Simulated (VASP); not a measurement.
# InPPd5 (P4/mmm) in VASP: further runs

InPPd5 is run at these levels: PBEsol; tasks: single point, relaxation of cell and atoms.

Everything below comes from runs of VASP 6.6.1. Logs are shortened: lines on timing, memory, paths and dates and some standing lists are left out, and cuts for length are marked.

**1. The cell of the first run**

It takes space group P4/mmm (No. 123, tetragonal). The conventional cell has a = 3.920 Å, b = 3.920 Å, c = 6.919 Å, α = 90.00°, β = 90.00°, γ = 90.00°. Within 3.7 Å of In (site symmetry 4/mmm) lie 12 Pd at 2.77 to 2.85 Å. P (site symmetry 4/mmm) has 8 Pd at 2.40 Å within 3.2 Å. Pd (site symmetry 2mm) has 2 P at 2.40 Å and 7 Pd at 2.77 to 2.85 Å and 2 In at 2.85 Å within 3.2 Å. Pd (site symmetry 4/mmm) has 4 In at 2.77 Å and 8 Pd at 2.85 Å and 2 P at 3.46 Å within 3.7 Å.

**2. Single point, PBEsol**

Input file INCAR:

```
PREC = Accurate
ENCUT = 520
EDIFF = 1E-6
ISMEAR = 0
SIGMA = 0.1
LREAL = F
LASPH = T
NELM = 80
ALGO = Normal
ISIF = 2
LWAVE = F
LCHARG = T
GGA = PS
LELF = T
LVHAR = T
NBANDS = 43
```

Input file KPOINTS:

```
Automatic mesh
0
Gamma
  4 4 4
```

Input file POSCAR:

```
InPPd5
1.0
    3.9198531248      0.0000000000      0.0000000000
    0.0000000000      3.9198531248      0.0000000000
    0.0000000000      0.0000000000      6.9194257056
In P Pd
1 1 5
Direct
    0.5000000000      0.5000000000      0.0000000000
    0.0000000000      0.0000000000      0.5000000000
    0.0000000000      0.5000000000      0.2990025533
    0.0000000000      0.5000000000      0.7009974467
    0.5000000000      0.0000000000      0.2990025533
    0.5000000000      0.0000000000      0.7009974467
    0.0000000000      0.0000000000      0.0000000000
```

Potentials or basis: VASP PAW PBE potentials, release 64 (In_d, P, Pd).

Launch:

```
$ cat potpaw_PBE.64/In_d/POTCAR potpaw_PBE.64/P/POTCAR potpaw_PBE.64/Pd/POTCAR > POTCAR
$ mpirun -np 1 vasp_std > vasp.out
```

OUTCAR:

```text
PREC = Accurate
   ENCUT = 520
   EDIFF = 1E-6
   ISMEAR = 0
   LREAL = F
   LASPH = T
   NELM = 80
   ISIF = 2
   GGA = PS

 ion  position               nearest neighbor table
   1  0.500  0.500  0.000-   7 2.77   7 2.77   7 2.77   7 2.77   3 2.85   5 2.85   6 2.85   4 2.85
                             3 2.85   4 2.85   5 2.85   6 2.85
   2  0.000  0.000  0.500-   3 2.40   4 2.40   5 2.40   6 2.40   3 2.40   4 2.40   5 2.40   6 2.40

   3  0.000  0.500  0.299-   2 2.40   2 2.40   5 2.77   5 2.77   5 2.77   5 2.77   4 2.78   7 2.85
                             1 2.85   1 2.85   7 2.85
   4  0.000  0.500  0.701-   2 2.40   2 2.40   6 2.77   6 2.77   6 2.77   6 2.77   3 2.78   7 2.85
                             1 2.85   1 2.85   7 2.85
   5  0.500  0.000  0.299-   2 2.40   2 2.40   3 2.77   3 2.77   3 2.77   3 2.77   6 2.78   7 2.85
                             1 2.85   7 2.85   1 2.85
   6  0.500  0.000  0.701-   2 2.40   2 2.40   4 2.77   4 2.77   4 2.77   4 2.77   5 2.78   7 2.85
                             1 2.85   7 2.85   1 2.85
   7  0.000  0.000  0.000-   1 2.77   1 2.77   1 2.77   1 2.77   6 2.85   3 2.85   3 2.85   4 2.85
                             4 2.85   5 2.85   6 2.85   5 2.85

  LATTYP: Found a simple tetragonal cell.
 ALAT       =     3.9198531248
 C/A-ratio  =     1.7652257585

  Lattice vectors:

 A1 = (   3.9198531248,   0.0000000000,   0.0000000000)
 A2 = (   0.0000000000,   3.9198531248,   0.0000000000)
 A3 = (   0.0000000000,   0.0000000000,   6.9194257056)

Analysis of symmetry for initial positions (statically):
=====================================================================
 Subroutine PRICEL returns:
 Original cell was already a primitive cell.

 Routine SETGRP: Setting up the symmetry group for a
 simple tetragonal supercell.

 Subroutine GETGRP returns: Found 16 space group operations
 (whereof 16 operations were pure point group operations)
 out of a pool of 16 trial point group operations.

The static configuration has the point symmetry D_4h.

Analysis of symmetry for dynamics (positions and initial velocities):
=====================================================================
 Subroutine PRICEL returns:
 Original cell was already a primitive cell.

 Routine SETGRP: Setting up the symmetry group for a
 simple tetragonal supercell.

 Subroutine GETGRP returns: Found 16 space group operations
 (whereof 16 operations were pure point group operations)
 out of a pool of 16 trial point group operations.

The dynamic configuration has the point symmetry D_4h.

 Subroutine INISYM returns: Found 16 space group operations
 (whereof 16 operations are pure point group operations),
 and found     1 'primitive' translations

----------------------------------------------------------------------------------------

                                     Primitive cell

  volume of cell :     106.3187

  direct lattice vectors                    reciprocal lattice vectors
     3.919853125  0.000000000  0.000000000     0.255111599  0.000000000  0.000000000
     0.000000000  3.919853125  0.000000000     0.000000000  0.255111599  0.000000000
     0.000000000  0.000000000  6.919425706     0.000000000  0.000000000  0.144520664

  length of vectors
     3.919853125  3.919853125  6.919425706     0.255111599  0.255111599  0.144520664

  position of ions in fractional coordinates (direct lattice)
     0.500000000  0.500000000  0.000000000
     0.000000000  0.000000000  0.500000000
     0.000000000  0.500000000  0.299002553
     0.000000000  0.500000000  0.700997447
     0.500000000  0.000000000  0.299002553
     0.500000000  0.000000000  0.700997447
     0.000000000  0.000000000  0.000000000

  ion indices of the primitive-cell ions
   primitive index   ion index
                 1           1
                 2           2
                 3           3
                 4           4
                 5           5
                 6           6
                 7           7

----------------------------------------------------------------------------------------

 KPOINTS: Automatic mesh

Automatic generation of k-mesh.
 Grid dimensions read from file:
 generate k-points for:    4    4    4

 Generating k-lattice:

  Cartesian coordinates                     Fractional coordinates (reciprocal lattice)
     0.063777900  0.000000000  0.000000000     0.250000000  0.000000000  0.000000000
     0.000000000  0.063777900  0.000000000     0.000000000  0.250000000  0.000000000
     0.000000000  0.000000000  0.036130166     0.000000000  0.000000000  0.250000000

  Length of vectors
     0.063777900  0.063777900  0.036130166

  Shift w.r.t. Gamma in fractional coordinates (k-lattice)
     0.000000000  0.000000000  0.000000000

 Subroutine IBZKPT returns following result:
 ===========================================

 Found     18 irreducible k-points:

 Following reciprocal coordinates:
            Coordinates               Weight
  0.000000  0.000000  0.000000      1.000000
  0.250000  0.000000  0.000000      4.000000
  0.500000  0.000000  0.000000      2.000000
  0.250000  0.250000  0.000000      4.000000
  0.500000  0.250000  0.000000      4.000000
  0.500000  0.500000  0.000000      1.000000
[... 10 lines left out ...]
  0.500000  0.250000  0.500000      4.000000
  0.500000  0.500000  0.500000      1.000000
   k-points           NKPTS =     18   k-points in BZ     NKDIM =     18   number of bands    NBANDS=     43
   number of dos      NEDOS =    301   number of ions     NIONS =      7
   total plane-waves  NPLWV =  48600
   dimension x,y,z NGX =    30 NGY =   30 NGZ =   54
   dimension x,y,z NGXF=    60 NGYF=   60 NGZF=  108
   ions per type =               1   1   5
   NGX,Y,Z   is equivalent  to a cutoff of  12.72, 12.72, 12.97 a.u.
   NGXF,Y,Z  is equivalent  to a cutoff of  25.45, 25.45, 25.95 a.u.
 SYSTEM =  unknown system
   PREC   = accura    normal or accurate (medium, high low for compatibility)
   ISTART =      0    job   : 0-new  1-cont  2-samecut
   ICHARG =      2    charge: 1-file 2-atom 10-const
   ISPIN  =      1    spin polarized calculation?
   LNONCOLLINEAR =      F non collinear calculations
   LSORBIT =      F    spin-orbit coupling
   LASPH  =      T    aspherical Exc in radial PAW
   ENCUT  =  520.0 eV  38.22 Ry    6.18 a.u.   7.29  7.29 12.87*2*pi/ulx,y,z
   NELM   =     80;   NELMIN=  2; NELMDL= -5     # of ELM steps
   EDIFF  = 0.1E-05   stopping-criterion for ELM
   LREAL  =      F    real-space projection
[... 7 lines left out ...]
   TEBEG  =    0.0;   TEEND  =   0.0 temperature during run
   PSTRESS=    0.0 pullay stress
   NELECT =      68.0000    total number of electrons
   NUPDOWN=      -1.0000    fix difference up-down
   EMIN   =  10.00;   EMAX   =-10.00  energy-range for DOS
   EFERMI =   0.00;   METHOD = LEGACY
   ISMEAR =     0;   SIGMA  =   0.10  broadening in eV -4-tet -1-fermi 0-gaus
   EFERMI_NEDOS =   21; number of points for ismear=-14 and -15
   IALGO  =     38    algorithm
   IMIX   =      4    mixing-type and parameters
     AMIX     =   0.40;   BMIX     =  1.00
     AMIX_MAG =   1.60;   BMIX_MAG =  1.00
  volume/ion in A,a.u.               =      15.19       102.50
  Fermi-wavevector in a.u.,A,eV,Ry     =   1.410505  2.665468 27.069117  1.989524
  Thomas-Fermi vector in A             =   2.532452
   LORBIT       =      0    0 simple, 1 ext, 2 COOP (PROOUT), +10 PAW based schemes
   GGA     = PS    functional components
   LHFCALC =     F    Hartree Fock is set to
   AEXX    =    0.0000 exact exchange contribution
   IVDW    =     0    specifies the selected vdW correction
   LEPSILON=     F    determine dielectric tensor
   LRPA    =     F    only Hartree local field effects (RPA)
 non-spin polarized calculation
 Gauss-broadening in eV      SIGMA  =   0.10
  energy-cutoff  :      520.00
  volume of cell :      106.32
 maximum number of plane-waves:      2905
 NGX is ok and might be reduce to    30
   NGX = 15   NGY = 15   NGZ = 25

 number of electron      68.0000023 magnetization

 Free energy of the ion-electron system (eV)
  ---------------------------------------------------
  ext. energy  EPLUGINS =         0.00000000
  ---------------------------------------------------
  free energy    TOTEN  =       -42.76904141 eV

  energy without entropy =      -42.76322767  energy(sigma->0) =      -42.76613454

 E-fermi :  10.2869     XC(G=0): -12.8517

 val. band max:       10.2601148821   @ k =   0.5000   0.0000   0.0000
 cond. band min:      10.5756765242   @ k =   0.5000   0.5000   0.5000
 fundamental gap:      0.3155616421
 Fermi energy:        10.2869362632

 k-point     1 :       0.0000    0.0000    0.0000
  band No.  band energies     occupation
      1      -3.9852      2.00000
      2      -3.9558      2.00000
      3      -3.9335      2.00000
      4      -3.9012      2.00000
      5      -3.9012      2.00000
      6      -2.3198      2.00000
[... 35 lines left out ...]
     42      16.0935      0.00000
     43      16.6520      0.00000

 k-point     2 :       0.2500    0.0000    0.0000
  band No.  band energies     occupation
      1      -3.9448      2.00000
      2      -3.9329      2.00000
      3      -3.9126      2.00000
      4      -3.8970      2.00000
      5      -3.8901      2.00000
      6      -2.0695      2.00000
[... 35 lines left out ...]
     42      17.5262      0.00000
     43      17.5418      0.00000

 k-point     3 :       0.5000    0.0000    0.0000
  band No.  band energies     occupation
      1      -3.9238      2.00000
      2      -3.9216      2.00000
      3      -3.9098      2.00000
      4      -3.8927      2.00000
      5      -3.8290      2.00000
      6      -1.8000      2.00000
[... 643 lines left out ...]
      6      -1.6247      2.00000
[... 35 lines left out ...]
     42      16.5925      0.00000
     43      18.4518      0.00000

 k-point    18 :       0.5000    0.5000    0.5000
  band No.  band energies     occupation
      1      -4.0013      2.00000
      2      -3.9323      2.00000
      3      -3.9323      2.00000
      4      -3.8594      2.00000
      5      -3.7898      2.00000
      6      -1.4575      2.00000
[... 35 lines left out ...]
     42      16.7733      0.00000
     43      16.7733      0.00000

------------------------ aborting loop because EDIFF is reached ----------------------------------------

  FORCE on cell =-STRESS in cart. coord.  units (eV):
  Direction    XX          YY          ZZ          XY          YZ          ZX
  --------------------------------------------------------------------------------------
  -------------------------------------------------------------------------------------
  Total       -0.0018508     -0.0018508      0.0164196      0.0000000      0.0000000      0.0000000
  in kB       -0.0278914     -0.0278914      0.2474369      0.0000000      0.0000000      0.0000000
  external PRESSURE =       0.0638847 kB  Pullay stress =       0.0000000 kB

 VOLUME and BASIS-vectors are now :
 -----------------------------------------------------------------------------
  energy-cutoff  :      520.00
  volume of cell :      106.32
      direct lattice vectors                 reciprocal lattice vectors
     3.919853125  0.000000000  0.000000000     0.255111599  0.000000000  0.000000000
     0.000000000  3.919853125  0.000000000     0.000000000  0.255111599  0.000000000
     0.000000000  0.000000000  6.919425706     0.000000000  0.000000000  0.144520664

 POSITION                                       TOTAL-FORCE (eV/Angst)
 -----------------------------------------------------------------------------------
      1.95993      1.95993      0.00000        -0.000000      0.000000      0.000000
      0.00000      0.00000      3.45971        -0.000000      0.000000      0.000000
      0.00000      1.95993      2.06893        -0.000000     -0.000000      0.008214
      0.00000      1.95993      4.85050        -0.000000      0.000000     -0.008214
      1.95993      0.00000      2.06893        -0.000000     -0.000000      0.008214
      1.95993      0.00000      4.85050         0.000000      0.000000     -0.008214
      0.00000      0.00000      0.00000        -0.000000      0.000000      0.000000
 -----------------------------------------------------------------------------------
    total drift:                                0.000000      0.000000      0.000000

  FREE ENERGIE OF THE ION-ELECTRON SYSTEM (eV)
  ---------------------------------------------------
  free  energy   TOTEN  =       -42.7690414055 eV

  energy  without entropy=      -42.7632276750  energy(sigma->0) =      -42.76613454
```

Wall time 2.3 min (1 thread of Intel Xeon 8259CL, shared host); peak memory 0.25 GiB.

Results:

```
Free energy            : -42.7690 eV
Pressure               : 0.0 GPa
Largest force          : 0.008 eV/Å
Band gap on the k mesh : zero (bands 34 and 35 overlap by 1.83 eV)
```

Forces in eV/Å, atoms in the order of the input:
```
In   0.000  0.000  0.000
P    0.000  0.000  0.000
Pd   0.000  0.000  0.008
Pd   0.000  0.000 -0.008
Pd   0.000  0.000  0.008
Pd   0.000  0.000 -0.008
Pd   0.000  0.000  0.000
```

Levels at points of the mesh, in eV from the Fermi level:
```
           k point  band 30  band 31  band 32  band 33  band 34  band 35  band 36  band 37  band 38  band 39
(0.00, 0.00, 0.00)    -1.39    -1.26    -0.44    -0.40    -0.30    -0.30     2.49     3.21     4.66     4.66
(0.50, 0.00, 0.00)    -2.03    -1.96    -1.11    -0.92    -0.62    -0.03     0.90     2.19     4.71     5.12
(0.50, 0.50, 0.00)    -1.52    -1.52    -1.52    -0.71    -0.71    -0.64     0.65     0.65     0.96     3.36
(0.00, 0.00, 0.50)    -1.43    -0.67    -0.44    -0.41     1.19     1.66     1.66     2.53     2.53     3.96
(0.50, 0.00, 0.50)    -1.92    -1.86    -1.80    -1.62    -0.94     2.25     2.49     2.75     3.18     3.86
(0.50, 0.50, 0.50)    -1.49    -1.47    -1.31    -1.23     0.29     0.33     0.33     0.52     0.52     4.56
```

Caveat: the k points lie up to 0.40 Å⁻¹ apart, too coarse for converged energies and pressures of a metal; the PAW data sets were made with another functional, which shifts forces and pressure a little; spin-orbit coupling is left out, which moves the levels of the heavy elements.

**3. Relaxation of cell and atoms, PBEsol**

This run uses another cell than the first one, of 15.56 Å³/atom.

Input file INCAR:

```
ALGO = Normal
EDIFF = 1E-6
EDIFFG = -0.04
ENCUT = 600
GGA = PS
IBRION = 2
ISIF = 3
ISMEAR = 0
LASPH = T
LCHARG = F
LREAL = F
LWAVE = F
NELM = 60
NSW = 90
PREC = Accurate
SIGMA = 0.1
```

Input file KPOINTS:

```
k-points
0
Gamma
  4 4 4
```

Input file POSCAR:

```
InPPd5
1.0
    3.9530061200      0.0000000000      0.0000000000
    0.0000000000      3.9530061200      0.0000000000
    0.0000000000      0.0000000000      6.9702407200
In P Pd
1 1 5
Direct
    0.5000000000      0.5000000000      0.0000000000
    0.0000000000      0.0000000000      0.5000000000
    0.0000000000      0.5000000000      0.2990656600
    0.0000000000      0.5000000000      0.7009343400
    0.5000000000      0.0000000000      0.2990656600
    0.5000000000      0.0000000000      0.7009343400
    0.0000000000      0.0000000000      0.0000000000
```

Potentials or basis: VASP PAW PBE potentials, release 64 (In_d, P, Pd).

Launch:

```
$ cat potpaw_PBE.64/In_d/POTCAR potpaw_PBE.64/P/POTCAR potpaw_PBE.64/Pd/POTCAR > POTCAR
$ mpirun -np 1 vasp_std > vasp.out
```

Run time: 5.3 min. Hardware: 1 thread of Intel Xeon 8259CL, shared host; peak memory 0.29 GiB.

Results (log left out):

| Item | Value |
| --- | --- |
| Free energy | -42.7723 eV |
| Relaxed volume | 15.19 Å³/atom |
| Relaxed cell | a = 3.921 Å, b = 3.921 Å, c = 6.917 Å, α = 90.00°, β = 90.00°, γ = 90.00° |
| Space group after relaxing (to 0.1 Å) | P4/mmm (No. 123) |
| Energy gained by relaxing | 5.1 meV/atom |
| Ionic steps | 3 |
| Pressure after relaxing | 0.0 GPa |
| Largest force after relaxing | 0.010 eV/Å |
| Band gap on the k mesh | zero (bands 34 and 35 overlap by 1.85 eV) |

Forces in eV/Å, atoms in the order of the input:
```
In   0.000  0.000  0.000
P    0.000  0.000  0.000
Pd   0.000  0.000 -0.010
Pd   0.000  0.000  0.010
Pd   0.000  0.000 -0.010
Pd   0.000  0.000  0.010
Pd   0.000  0.000  0.000
```

Stress tensor (GPa, compression positive):
```
-0.08  0.00  0.00
 0.00 -0.08  0.00
 0.00  0.00  0.09
```

The path:
```csv
step,energy change (eV),largest force (eV/Å),pressure (GPa),volume (Å³)
1,0.0000,0.0385,-4.19,108.92
2,0.0442,0.0913,7.21,102.63
3,-0.0356,0.0099,-0.02,106.32
```

Final structure:
```yaml
crystal:
  lattice:
    - [3.92060, 0.00000, 0.00000]
    - [0.00000, 3.92060, 0.00000]
    - [0.00000, 0.00000, 6.91702]
  atoms:
    - { symbol: In, position: [0.50000, 0.50000, 0.00000] }
    - { symbol: P, position: [0.00000, 0.00000, 0.50000] }
    - { symbol: Pd, position: [0.00000, 0.50000, 0.29917] }
    - { symbol: Pd, position: [0.00000, 0.50000, 0.70083] }
    - { symbol: Pd, position: [0.50000, 0.00000, 0.29917] }
    - { symbol: Pd, position: [0.50000, 0.00000, 0.70083] }
    - { symbol: Pd, position: [0.00000, 0.00000, 0.00000] }
```

Levels at points of the mesh, in eV from the Fermi level:
```csv
k point,band 32,band 33,band 34,band 35,band 36,band 37
"(0.00, 0.00, 0.00)",-0.45,-0.41,-0.30,-0.30,2.50,3.21
"(0.50, 0.00, 0.00)",-1.11,-0.92,-0.61,-0.03,0.90,2.19
"(0.50, 0.50, 0.00)",-1.52,-0.71,-0.71,-0.64,0.65,0.65
"(0.00, 0.00, 0.50)",-0.45,-0.41,1.20,1.66,1.66,2.53
"(0.50, 0.00, 0.50)",-1.80,-1.62,-0.94,2.25,2.49,2.76
"(0.50, 0.50, 0.50)",-1.31,-1.23,0.29,0.32,0.32,0.52
```

Caveat: the k points lie up to 0.40 Å⁻¹ apart in the final cell, too coarse for converged energies and pressures of a metal; the PAW data sets were made with another functional, which shifts forces and pressure a little; spin-orbit coupling is left out, which moves the levels of the heavy elements.

The gap in the log of VASP goes by the Fermi energy; the results here count the filled bands.